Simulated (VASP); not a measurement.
# What goes wrong when NbN is relaxed with a bad input, part 2 of 2

Some relaxations of NbN get a fault in the input on purpose. Which of them show, and how? The starting structure is a measured crystal structure from the Crystallography Open Database.

VASP 6.6.1.

Results so far: reference 10.49 Å³ an atom; a k mesh far too coarse 10.50 Å³ an atom; a cutoff far too low 9.07 Å³ an atom.

## (5) Relaxation with a functional's name that the tag doesn't take

Level of this step: the functional as typed; plane waves and PAW (Nb_sv, N) (VASP).

A slip made on purpose: a functional's name that the tag doesn't take. Against step 2 the input has GGA = PBESOL (also changed: NELM).

Contents of INCAR:

```
SYSTEM = NbN
PREC = Accurate
ENCUT = 520
EDIFF = 1E-06
NELM = 60
ISMEAR = 1
SIGMA = 0.1
LREAL = .FALSE.
ALGO = Normal
GGA = PBESOL
NBANDS = 15
LORBIT = 11
LWAVE = .FALSE.
LCHARG = .FALSE.
KPAR = 2
IBRION = 2
NSW = 50
ISIF = 3
EDIFFG = -0.01
```

Contents of POSCAR:

```
NbN
1.0
    0.0000000000      2.1945000000      2.1945000000
    2.1945000000      0.0000000000      2.1945000000
    2.1945000000      2.1945000000      0.0000000000
Nb N
1 1
Direct
    0.5000000000      0.5000000000      0.5000000000
    0.0000000000      0.0000000000      0.0000000000
```

Contents of KPOINTS:

```
Automatic mesh
0
Gamma
10 10 10
0 0 0
```

PAW data sets: Nb_sv and N (PBE family, release 64).

Launch:

```
> mpirun -np 2 vasp_std
```

The log of the run:

```text
[banner, memory and clock lines left out]
running    2 mpi-ranks, on    1 nodes
[...]
|                                                                             |
|     EEEEEEE  RRRRRR   RRRRRR   OOOOOOO  RRRRRR      ###     ###     ###     |
|     E        R     R  R     R  O     O  R     R     ###     ###     ###     |
|     E        R     R  R     R  O     O  R     R     ###     ###     ###     |
|     EEEEE    RRRRRR   RRRRRR   O     O  RRRRRR       #       #       #      |
|     E        R   R    R   R    O     O  R   R                               |
|     E        R    R   R    R   O     O  R    R      ###     ###     ###     |
|     EEEEEEE  R     R  R     R  OOOOOOO  R     R     ###     ###     ###     |
|                                                                             |
|     Error: One of the selected functionals does not exist.                  |
|                                                                             |
|       ---->  I REFUSE TO CONTINUE WITH THIS SICK JOB ... BYE!!! <----       |
|                                                                             |

1
1
```

Elapsed: 2.8 s, on 2 MPI ranks of AMD EPYC 7R43, shared host.

VASP stopped with this message: “Error: One of the selected functionals does not exist”.

## (6) Relaxation with a smearing far too wide

A slip made on purpose: a smearing far too wide. Against step 2 the input has ISMEAR = 0 and SIGMA = 2 (also changed: NELM).

INCAR, as its differences from that of step 5:

```diff
@@ -5,7 +5,7 @@
 NELM = 60
-ISMEAR = 1
-SIGMA = 0.1
+ISMEAR = 0
+SIGMA = 2
 LREAL = .FALSE.
 ALGO = Normal
-GGA = PBESOL
+GGA = PS
 NBANDS = 15
```

POSCAR is that of step 5.

KPOINTS is that of step 5.

Launch:

```
> mpirun -np 2 vasp_std
```

The log of the run:

```text
[... set-up lines as in an earlier step ...]
 entering main loop
       N       E                     dE             d eps       ncg     rms          rms(c)
DAV:   1     0.154886313479E+03    0.15489E+03   -0.10300E+04  1418   0.128E+03
DAV:   2    -0.160196858267E+02   -0.17091E+03   -0.16384E+03  1676   0.433E+02
DAV:   3    -0.258080597663E+02   -0.97884E+01   -0.95922E+01  2527   0.846E+01
DAV:   4    -0.259581848080E+02   -0.15013E+00   -0.14964E+00  1670   0.892E+00
[...]
DAV:  10    -0.228576992865E+02    0.93081E-05   -0.13413E-03  1712   0.461E-01    0.533E-02
DAV:  11    -0.228576731092E+02    0.26177E-04   -0.11757E-04  1984   0.982E-02    0.322E-02
DAV:  12    -0.228576733546E+02   -0.24544E-06   -0.75760E-06  1853   0.299E-02
   1 F= -.22857673E+02 E0= -.21909954E+02  d E =-.228577E+02
[...]
N       E                     dE             d eps       ncg     rms          rms(c)
DAV:   1    -0.235880075378E+02   -0.73033E+00   -0.23193E+01  1998   0.633E+01    0.639E+00
[...]
2 F= -.22828964E+02 E0= -.21788030E+02  d E =0.287094E-01
 trial-energy change:    0.028709  1 .order    0.026099   -0.078985    0.131183
 step:   0.3587(harm=  0.3758)  dis= 0.00000  next Energy=   -22.871718 (dE=-0.140E-01)
[...]
N       E                     dE             d eps       ncg     rms          rms(c)
DAV:   1    -0.231715753076E+02   -0.34261E+00   -0.94781E+00  1963   0.405E+01    0.438E+00
DAV:   2    -0.229172853011E+02    0.25429E+00   -0.74020E-01  1826   0.110E+01    0.163E+00
DAV:   3    -0.228626051835E+02    0.54680E-01   -0.25724E-01  2354   0.463E+00    0.636E-01
DAV:   4    -0.228662565262E+02   -0.36513E-02   -0.79181E-03  2212   0.847E-01    0.478E-01
DAV:   5    -0.228695160581E+02   -0.32595E-02   -0.35964E-03  2219   0.365E-01    0.241E-01
DAV:   6    -0.228715132192E+02   -0.19972E-02   -0.54072E-03  2549   0.562E-01    0.474E-02
DAV:   7    -0.228714756831E+02    0.37536E-04   -0.22173E-04  2240   0.124E-01    0.129E-02
DAV:   8    -0.228714788373E+02   -0.31542E-05   -0.45140E-05  2162   0.449E-02    0.136E-02
DAV:   9    -0.228714779327E+02    0.90457E-06   -0.11411E-06  1368   0.131E-02
   3 F= -.22871478E+02 E0= -.21890818E+02  d E =-.138046E-01
[...]
reached required accuracy - stopping structural energy minimisation
```

Elapsed: 25 s, on 2 MPI ranks; peak memory 0.23 GiB; 48 s of CPU time.

From OUTCAR (step 6):

```text
  Total       -0.0169880     -0.0169880     -0.0169880      0.0000000      0.0000000      0.0000000
  in kB       -1.2534102     -1.2534102     -1.2534102      0.0000000      0.0000000      0.0000000
  external PRESSURE =      -1.2534102 kB  Pullay stress =       0.0000000 kB

 POSITION                                       TOTAL-FORCE (eV/Angst)
 -----------------------------------------------------------------------------------
      2.21434      2.21434      2.21434        -0.000000      0.000000     -0.000000
      0.00000      0.00000      0.00000         0.000000     -0.000000      0.000000
 -----------------------------------------------------------------------------------
    total drift:                                0.000000     -0.000000      0.000000

  FREE ENERGIE OF THE ION-ELECTRON SYSTEM (eV)
  ---------------------------------------------------
  free  energy   TOTEN  =       -22.8714779327 eV

  energy  without entropy=      -20.9101584967  energy(sigma->0) =      -21.89081821

[... 2 parts as in an earlier step ...]

[... 2 further parts left out ...]
[key lines of the parts left out:]
E-fermi :  13.1896
```

With a smearing far too wide the cell ends at 10.858 Å³ an atom, +3.51 % from the reference; the bulk modulus is 280.3 GPa against 334.7 GPa.

## (7) Comparison

```csv
run,ended,volume (Å³/atom),change (%),bulk modulus (GPa),pressure left (GPa),core minutes
reference,converged,10.489,-,334.7,-0.01,0.647
a k mesh far too coarse,converged,10.496,0.06,350.5,0.0,0.1
a cutoff far too low,converged,9.072,-13.51,-,0.11,0.28
a functional's name that the tag doesn't take,stopped by VASP,-,-,-,-,0.0933
a smearing far too wide,converged,10.858,3.51,280.3,-0.13,0.833
```

Core minutes are wall time times ranks, summed over the relaxations behind a row (those for a bulk modulus apart), on shared hosts.

## (8) Results

| Quantity | Value |
| --- | --- |
| volume of the reference | 10.49 Å³/atom |
| volume against the reference, a k mesh far too coarse | +0.06 % |
| volume against the reference, a cutoff far too low | -13.51 % |
| volume against the reference, a smearing far too wide | +3.51 % |
| run with a functional's name that the tag doesn't take | stopped by VASP |

What this shows: VASP stopped by itself in the run with a functional's name that the tag doesn't take. Finished, but with signs in the output that stand out against the reference: a cutoff far too low, with the volume changed by -13.5 % (signs: a stress of up to 0.1 GPa, -95.3 GPa at the first ionic step (reference: -2.5 GPa) and an energy that rises by up to 26.4 eV an atom on the way); a smearing far too wide, with the volume changed by +3.5 % (signs: a stress of up to 0.1 GPa, 7.9 GPa at the first ionic step (reference: -2.5 GPa) and a large entropy term in the energy). Little came of a k mesh far too coarse in this material. Further runs on this material are not shown.

[Lines on the potential files, build, host, timing and source positions are cut from VASP's logs without a mark.]

[Logs are printed without paths, hosts, clocks, repeated set-up lines and the standing remarks that a program may print on its own settings, such as how far it seeks lower states.]

[Hosts, paths, dates, database ids (printed as entryN), source tags and the programs' standing remarks are cut or masked in the printed files.]
